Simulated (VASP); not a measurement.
# C on the N site in a supercell of GaN, part 11 of 17

Wanted: what C on the N site costs in GaN and how the lattice relaxes round it. The start is a cell from a database of measured crystal structures.

VASP 6.6.1, plane waves and PAW; the level of theory is named at each step.

Still holding for the runs below: The k-mesh is coarse for exact exchange; levels may shift by about 0.1 eV on a finer one.

So far. Step 15 (Orbitals for defect, share of exact exchange): The run ends at a pressure of -0.57 GPa, with forces up to 0.055 eV/Å. Step 16 (Defect, share of exact exchange, functional HSE06 …): Energy at zero smearing: -464.55294 eV.

The database entry behind the starting cell differs from later determinations by our own check (about 0.3 % short, ideal inner coordinate), so it need not match the best structure at ambient conditions.

### Step 17. Perfect supercell, share of exact exchange, functional HSE06, share of exact exchange 0.15

This step: HSE06; plane waves and PAW (Ga, N) (VASP 6.6.1).

System of this step: GaN. The cell holds 72 atoms: 36 Ga and 36 N. Cell: a = 9.742 Å, b = 9.742 Å, c = 10.566 Å, α = 90.0°, β = 90.0°, γ = 120.0°. It derives from GaN.

The input, INCAR:

```
SYSTEM = GaN
PREC = Normal
ENCUT = 400
EDIFF = 1E-04
NELM = 100
ISMEAR = 0
SIGMA = 0.05
LREAL = Auto
ALGO = All
LHFCALC = .TRUE.
AEXX = 0.15
GGA = PE
HFSCREEN = 0.2
LASPH = .TRUE.
NBANDS = 194
PRECFOCK = Fast
LORBIT = 11
LWAVE = .FALSE.
LCHARG = .FALSE.
ISYM = 0
```

The input, POSCAR:

```
GaN
1.0
    9.7424511399      0.0000000000      0.0000000000
   -4.8712255698      8.4372101820      0.0000000000
    0.0000000000      0.0000000000     10.5659880522
Ga N
36 36
Direct
    0.2222222222      0.1111111111      0.2495338676
    0.2222222222      0.1111111111      0.7495338676
    0.2222222222      0.4444444444      0.2495338676
    0.2222222222      0.4444444444      0.7495338676
    0.2222222222      0.7777777778      0.2495338676
    0.2222222222      0.7777777778      0.7495338676
    0.5555555556      0.1111111111      0.2495338676
    0.5555555556      0.1111111111      0.7495338676
    0.5555555556      0.4444444444      0.2495338676
    0.5555555556      0.4444444444      0.7495338676
    0.5555555556      0.7777777778      0.2495338676
    0.5555555556      0.7777777778      0.7495338676
    0.8888888889      0.1111111111      0.2495338676
    0.8888888889      0.1111111111      0.7495338676
    0.8888888889      0.4444444444      0.2495338676
    0.8888888889      0.4444444444      0.7495338676
    0.8888888889      0.7777777778      0.2495338676
    0.8888888889      0.7777777778      0.7495338676
    0.1111111111      0.2222222222      0.4995338676
    0.1111111111      0.2222222222      0.9995338676
    0.1111111111      0.5555555556      0.4995338676
    0.1111111111      0.5555555556      0.9995338676
    0.1111111111      0.8888888889      0.4995338676
    0.1111111111      0.8888888889      0.9995338676
    0.4444444444      0.2222222222      0.4995338676
    0.4444444444      0.2222222222      0.9995338676
    0.4444444444      0.5555555556      0.4995338676
    0.4444444444      0.5555555556      0.9995338676
    0.4444444444      0.8888888889      0.4995338676
    0.4444444444      0.8888888889      0.9995338676
    0.7777777778      0.2222222222      0.4995338676
    0.7777777778      0.2222222222      0.9995338676
    0.7777777778      0.5555555556      0.4995338676
    0.7777777778      0.5555555556      0.9995338676
    0.7777777778      0.8888888889      0.4995338676
    0.7777777778      0.8888888889      0.9995338676
    0.2222222222      0.1111111111      0.4379661324
    0.2222222222      0.1111111111      0.9379661324
    0.2222222222      0.4444444444      0.4379661324
    0.2222222222      0.4444444444      0.9379661324
    0.2222222222      0.7777777778      0.4379661324
    0.2222222222      0.7777777778      0.9379661324
    0.5555555556      0.1111111111      0.4379661324
    0.5555555556      0.1111111111      0.9379661324
    0.5555555556      0.4444444444      0.4379661324
    0.5555555556      0.4444444444      0.9379661324
    0.5555555556      0.7777777778      0.4379661324
    0.5555555556      0.7777777778      0.9379661324
    0.8888888889      0.1111111111      0.4379661324
    0.8888888889      0.1111111111      0.9379661324
    0.8888888889      0.4444444444      0.4379661324
    0.8888888889      0.4444444444      0.9379661324
    0.8888888889      0.7777777778      0.4379661324
    0.8888888889      0.7777777778      0.9379661324
    0.1111111111      0.2222222222      0.1879661324
    0.1111111111      0.2222222222      0.6879661324
    0.1111111111      0.5555555556      0.1879661324
    0.1111111111      0.5555555556      0.6879661324
    0.1111111111      0.8888888889      0.1879661324
    0.1111111111      0.8888888889      0.6879661324
    0.4444444444      0.2222222222      0.1879661324
    0.4444444444      0.2222222222      0.6879661324
    0.4444444444      0.5555555556      0.1879661324
    0.4444444444      0.5555555556      0.6879661324
    0.4444444444      0.8888888889      0.1879661324
    0.4444444444      0.8888888889      0.6879661324
    0.7777777778      0.2222222222      0.1879661324
    0.7777777778      0.2222222222      0.6879661324
    0.7777777778      0.5555555556      0.1879661324
    0.7777777778      0.5555555556      0.6879661324
    0.7777777778      0.8888888889      0.1879661324
    0.7777777778      0.8888888889      0.6879661324
```

The input, KPOINTS:

```
Automatic mesh
0
Gamma
1 1 1
0 0 0
```

PAW data sets: Ga and N (PBE family, release 64).

Launch:

```bash
$ export OMP_NUM_THREADS=5
$ mpirun -np 1 vasp_gam
```

Log:

```text
[... set-up lines as in an earlier step ...]
 entering main loop
       N       E                     dE             d eps       ncg     rms           ort
SDA:   1    -0.488280833250E+03   -0.48828E+03    0.00000E+00   194   0.213E+01   0.000E+00
 gam= 0.000 g(H,U,f)=  0.196E+01 0.168E+00 0.373E-14 ort(H,U,f) = 0.000E+00 0.000E+00 0.000E+00
 gam= 0.000 trial= 0.400  step=  0.8031 mean=  0.4000
CGA:   2    -0.489137397110E+03   -0.85656E+00   -0.85619E+00   194   0.275E+00   0.263E-02
 gam= 0.129 g(H,U,f)=  0.176E+00 0.986E-01 0.761E-15 ort(H,U,f) =-0.116E+00 0.119E+00 0.100E-14
 gam= 0.129 trial= 0.440  step=  0.6226 mean=  0.4403
CGA:   3    -0.489223477146E+03   -0.86080E-01   -0.85725E-01   194   0.601E-01   0.299E-02
 gam= 0.219 g(H,U,f)=  0.507E-01 0.942E-02 0.302E-16 ort(H,U,f) =-0.277E-01 0.307E-01 0.912E-16
 gam= 0.219 trial= 0.459  step=  0.8565 mean=  0.4585
CGA:   4    -0.489249664196E+03   -0.26187E-01   -0.26031E-01   194   0.894E-02   0.749E-03
 gam= 0.149 g(H,U,f)=  0.744E-02 0.150E-02 0.130E-15 ort(H,U,f) =-0.535E-02 0.610E-02 0.585E-15
 gam= 0.149 trial= 0.498  step=  0.7635 mean=  0.4983
CGA:   5    -0.489253129669E+03   -0.34655E-02   -0.34536E-02   194   0.165E-02   0.849E-04
 gam= 0.185 g(H,U,f)=  0.143E-02 0.228E-03 0.549E-18 ort(H,U,f) =-0.777E-03 0.862E-03 0.271E-17
 gam= 0.185 trial= 0.525  step=  0.7339 mean=  0.5249
CGA:   6    -0.489253741776E+03   -0.61211E-03   -0.61224E-03   194   0.229E-03  -0.164E-05
 gam= 0.139 g(H,U,f)=  0.188E-03 0.410E-04 0.169E-19 ort(H,U,f) =-0.152E-03 0.150E-03 0.106E-18
 gam= 0.139 trial= 0.546  step=  0.7661 mean=  0.5458
CGA:   7    -0.489253828628E+03   -0.86852E-04   -0.87609E-04   194   0.501E-04  -0.689E-05
 gam= 0.219 g(H,U,f)=  0.402E-04 0.990E-05 0.175E-20 ort(H,U,f) =-0.315E-04 0.246E-04 0.123E-19
 gam= 0.219 trial= 0.568  step=  0.5977 mean=  0.5678
 final diagonalization occupied
   1 F= -.48925383E+03 E0= -.48925383E+03  d E =-.403501E-17
```

The job ended after 5 min (1 × NVIDIA H100 80GB HBM3, 81559 MiB with 1 MPI rank of AMD EPYC 7R13 (Zen 3), card shared with another run, shared host; peak memory 1.5 GiB).

OUTCAR, selected parts (step 17):

```text
 POSITION                                       TOTAL-FORCE (eV/Angst)
 -----------------------------------------------------------------------------------
      1.62374      0.93747      2.63657         0.000356      0.000028     -0.017102
      1.62374      0.93747      7.91957         0.000953     -0.000427     -0.018018
      0.00000      3.74987      2.63657         0.000221      0.000286     -0.017020
      0.00000      3.74987      7.91957         0.000068      0.000570     -0.018022
     -1.62374      6.56227      2.63657         0.000494     -0.000239     -0.017305
     -1.62374      6.56227      7.91957         0.000164      0.000054     -0.017527
      4.87123      0.93747      2.63657         0.000212     -0.000188     -0.017469
      4.87123      0.93747      7.91957         0.000371      0.000171     -0.018077
      3.24748      3.74987      2.63657        -0.000211     -0.000080     -0.017513
      3.24748      3.74987      7.91957         0.000479     -0.000229     -0.017914
      1.62374      6.56227      2.63657        -0.000415     -0.000476     -0.016695
      1.62374      6.56227      7.91957        -0.000163     -0.000045     -0.017844
      8.11871      0.93747      2.63657        -0.000103      0.000375     -0.016623
      8.11871      0.93747      7.91957        -0.000905      0.000042     -0.018047
[...]
-----------------------------------------------------------------------------------
    total drift:                                0.000210      0.000064      0.489091

  FREE ENERGIE OF THE ION-ELECTRON SYSTEM (eV)
  ---------------------------------------------------
  free  energy   TOTEN  =      -489.2538286284 eV

  energy  without entropy=     -489.2538286284  energy(sigma->0) =     -489.25382863

[... 2 parts as in an earlier step ...]

[... 1 further part left out ...]
[key lines of the parts left out:]
E-fermi :   2.4195
```

Energy at zero smearing: -489.25383 eV.

### Step 18. Defect, share of exact exchange, functional HSE06, share of exact exchange 0.15

This step: HSE06; plane waves and PAW (Ga, C, N) (VASP 6.6.1).

System of this step: Ga36CN35. The cell holds 72 atoms: 36 Ga, 1 C and 35 N. Cell: a = 9.742 Å, b = 9.742 Å, c = 10.566 Å, α = 90.0°, β = 90.0°, γ = 120.0°. It derives from GaN. Nearest the centre at fractional (0.222, 0.111, 0.438): C37 at 0.00 Å, Ga25 at 1.96 Å, Ga23 at 1.96 Å, Ga19 at 1.96 Å, Ga1 at 1.96 Å, N53 at 3.26 Å, N43 at 3.26 Å, N39 at 3.26 Å. The cell carries charge −1.

This cell carries charge -1, set by NELECT and balanced by a uniform background.

INCAR, as its differences from that of step 17:

```diff
@@ -1,2 +1,2 @@
-SYSTEM = GaN
+SYSTEM = Ga36CN35
 PREC = Normal
@@ -14,2 +14,3 @@
 LASPH = .TRUE.
+NELECT = 288
 NBANDS = 194
```

The input, POSCAR:

```
Ga36CN35
1.0
    9.7424511399      0.0000000000      0.0000000000
   -4.8712255698      8.4372101820      0.0000000000
    0.0000000000      0.0000000000     10.5659880522
Ga C N
36 1 35
Direct
    0.2220673183      0.1110455081      0.2522020163
    0.2220235360      0.1107959514      0.7473423536
    0.2213455365      0.4429051721      0.2502312880
    0.2220126724      0.4441967820      0.7495223191
    0.2215643496      0.7782816603      0.2502670909
    0.2222433283      0.7774582852      0.7494098334
    0.5548517615      0.1119141622      0.2502101767
    0.5555160381      0.1110545503      0.7493743004
    0.5550110253      0.4430575026      0.2502349110
    0.5556912929      0.4443044810      0.7495171429
    0.5556591401      0.7776668066      0.2504766758
    0.5556812671      0.7775719020      0.7491153431
    0.8900608851      0.1118236799      0.2502059189
    0.8886577711      0.1109783107      0.7493530600
    0.8889055927      0.4443887003      0.2497862830
    0.8888946307      0.4442828953      0.7494722354
    0.8904703287      0.7782905495      0.2502480381
    0.8890008382      0.7774880204      0.7494174039
    0.1126201349      0.2205698573      0.4992685582
    0.1109150457      0.2219492641      0.9984634216
    0.1112758304      0.5556051030      0.4995149905
    0.1112725405      0.5555429716      0.9998783780
    0.1130454997      0.8922573248      0.4991939701
    0.1112059620      0.8887507867      0.9984818519
    0.4410292918      0.2206921948      0.4991826449
    0.4442215641      0.2220689551      0.9985382671
    0.4439515467      0.5544958889      0.4988533147
    0.4444690744      0.5555130340      0.0000304886
    0.4440877212      0.8894702717      0.4986077873
    0.4445424198      0.8888613982      0.9999629462
    0.7776526401      0.2220815403      0.4995186903
    0.7776057558      0.2220295829      0.9998478198
    0.7777801552      0.5556792577      0.4995250917
    0.7776681873      0.5555593182      0.9999077864
    0.7791377917      0.8894701147      0.4985996092
    0.7778254277      0.8888106682      0.9999495550
    0.2221422891      0.1111986761      0.4383060754
    0.2220223619      0.1109172180      0.9366200317
    0.2216958636      0.4458393842      0.4383436333
    0.2226709157      0.4450493500      0.9379298185
    0.2218097894      0.7758037436      0.4383325983
    0.2228101691      0.7773709145      0.9378597952
    0.5574838854      0.1118169901      0.4383283907
    0.5557219044      0.1105728359      0.9378388097
    0.5576249151      0.4459276107      0.4383530104
    0.5558335435      0.4451106295      0.9379433306
    0.5557645272      0.7778018340      0.4385826833
    0.5556257681      0.7777238441      0.9379693434
    0.8874256812      0.1117646312      0.4382892098
    0.8879691126      0.1105508293      0.9377964728
    0.8889865685      0.4444825569      0.4382642957
    0.8888682325      0.4443674127      0.9380898964
    0.8877812356      0.7758056899      0.4383212036
    0.8881631390      0.7773677060      0.9378713789
    0.1103140345      0.2226631594      0.1850861683
    0.1099730744      0.2229622348      0.6901952551
    0.1112093857      0.5555531441      0.1880587539
    0.1109590833      0.5552703946      0.6883748326
    0.1107001160      0.8876755234      0.1850951284
    0.1102165814      0.8866588670      0.6901271463
    0.4454216421      0.2227533887      0.1851414150
    0.4462321114      0.2230740573      0.6901569760
    0.4443525972      0.5553891677      0.1884433172
    0.4444146894      0.5554132622      0.6879426879
    0.4445459900      0.8888991198      0.1884018916
    0.4445898924      0.8886573549      0.6877648230
    0.7775871331      0.2221032973      0.1880302653
    0.7777250952      0.2222204342      0.6883310793
    0.7777719388      0.5555322344      0.1880686608
    0.7778728099      0.5553040808      0.6883955753
    0.7779434345      0.8888048762      0.1883877750
    0.7777882271      0.8886414147      0.6877478793
```

KPOINTS is that of step 17.

PAW data sets: Ga, C and N (PBE family, release 64).

Log:

```text
[... set-up lines as in an earlier step ...]
 entering main loop
       N       E                     dE             d eps       ncg     rms           ort
SDA:   1    -0.482428484203E+03   -0.48243E+03    0.00000E+00   194   0.212E+01   0.000E+00
 gam= 0.000 g(H,U,f)=  0.196E+01 0.167E+00 0.459E-11 ort(H,U,f) = 0.000E+00 0.000E+00 0.000E+00
 gam= 0.000 trial= 0.400  step=  0.8061 mean=  0.4000
CGA:   2    -0.483285206103E+03   -0.85672E+00   -0.85630E+00   194   0.269E+00   0.285E-02
 gam= 0.126 g(H,U,f)=  0.172E+00 0.963E-01 0.385E-16 ort(H,U,f) =-0.114E+00 0.117E+00 0.192E-17
 gam= 0.126 trial= 0.441  step=  0.6266 mean=  0.4406
CGA:   3    -0.483369842003E+03   -0.84636E-01   -0.84281E-01   194   0.605E-01   0.294E-02
 gam= 0.225 g(H,U,f)=  0.510E-01 0.948E-02 0.278E-16 ort(H,U,f) =-0.269E-01 0.298E-01-0.477E-16
 gam= 0.225 trial= 0.459  step=  0.8455 mean=  0.4592
CGA:   4    -0.483395840802E+03   -0.25999E-01   -0.25847E-01   194   0.929E-02   0.747E-03
 gam= 0.154 g(H,U,f)=  0.777E-02 0.152E-02 0.503E-17 ort(H,U,f) =-0.523E-02 0.598E-02 0.313E-16
 gam= 0.154 trial= 0.498  step=  0.7424 mean=  0.4978
CGA:   5    -0.483399343513E+03   -0.35027E-02   -0.34911E-02   194   0.182E-02   0.898E-04
 gam= 0.196 g(H,U,f)=  0.152E-02 0.301E-03 0.131E-17 ort(H,U,f) =-0.788E-03 0.878E-03 0.760E-18
 gam= 0.196 trial= 0.522  step=  0.7079 mean=  0.5223
CGA:   6    -0.483399994984E+03   -0.65147E-03   -0.65169E-03   194   0.295E-03  -0.299E-05
 gam= 0.162 g(H,U,f)=  0.240E-03 0.551E-04 0.668E-18 ort(H,U,f) =-0.143E-03 0.140E-03 0.125E-15
 gam= 0.162 trial= 0.541  step=  0.6481 mean=  0.5408
CGA:   7    -0.483400090218E+03   -0.95234E-04   -0.95537E-04   194   0.726E-04  -0.569E-05
 gam= 0.246 g(H,U,f)=  0.559E-04 0.166E-04 0.206E-15 ort(H,U,f) =-0.329E-04 0.272E-04 0.364E-15
 gam= 0.246 trial= 0.552  step=  0.5998 mean=  0.5516
 final diagonalization occupied
   1 F= -.48340009E+03 E0= -.48340009E+03  d E =-.261578E-13
```

It took 4.7 min on 1 × NVIDIA H100 80GB HBM3, 81559 MiB with 1 MPI rank; peak memory 1.5 GiB.

Parts of OUTCAR (step 18):

```text
 POSITION                                       TOTAL-FORCE (eV/Angst)
 -----------------------------------------------------------------------------------
      1.62255      0.93691      2.66476        -0.001273     -0.000904      0.067832
      1.62334      0.93481      7.89641         0.004118      0.008475     -0.006655
     -0.00104      3.73688      2.64394        -0.003265     -0.002094     -0.002338
     -0.00084      3.74778      7.91944        -0.008999     -0.018995     -0.005590
     -1.63261      6.56653      2.64432        -0.010517     -0.003816     -0.002228
     -1.62198      6.55958      7.91826        -0.022299      0.001445     -0.000688
      4.86046      0.94424      2.64372         0.000426      0.007945      0.002547
      4.87112      0.93699      7.91788        -0.011420      0.022244     -0.001194
      3.24893      3.73817      2.64398         0.000778     -0.008950      0.003046
      3.24949      3.74869      7.91939         0.006124     -0.025561     -0.004494
      1.62529      6.56134      2.64653        -0.001073      0.001843      0.005005
      1.62597      6.56054      7.91514        -0.004967      0.001210     -0.004356
      8.12666      0.94348      2.64367         0.009070      0.007464      0.001723
      8.11710      0.93635      7.91766         0.017675      0.022434      0.005180
[...]
-----------------------------------------------------------------------------------
    total drift:                               -0.014255     -0.021129      0.229238

  FREE ENERGIE OF THE ION-ELECTRON SYSTEM (eV)
  ---------------------------------------------------
  free  energy   TOTEN  =      -483.4000902185 eV

  energy  without entropy=     -483.4000902185  energy(sigma->0) =     -483.40009022

[... 2 parts as in an earlier step ...]

[... 1 further part left out ...]
[key lines of the parts left out:]
E-fermi :   2.7940
```

Energy at zero smearing: -483.40009 eV.

(Continued in part 12 of 17.)

[Lines on the potential files, build, host, timing and source positions are cut from VASP's logs without a mark.]

[Logs are printed without paths, hosts, clocks, repeated set-up lines and the standing remarks that a program may print on its own settings, such as how far it seeks lower states.]

[Hosts, paths, dates, database ids (printed as entryN), source tags and the programs' standing remarks are cut or masked in the printed files.]

[In band tables of VASP the shares of atoms and orbitals are scaled to a sum of 1 inside the atoms' spheres.]

[Runs that stopped without an error message from VASP are left out.]
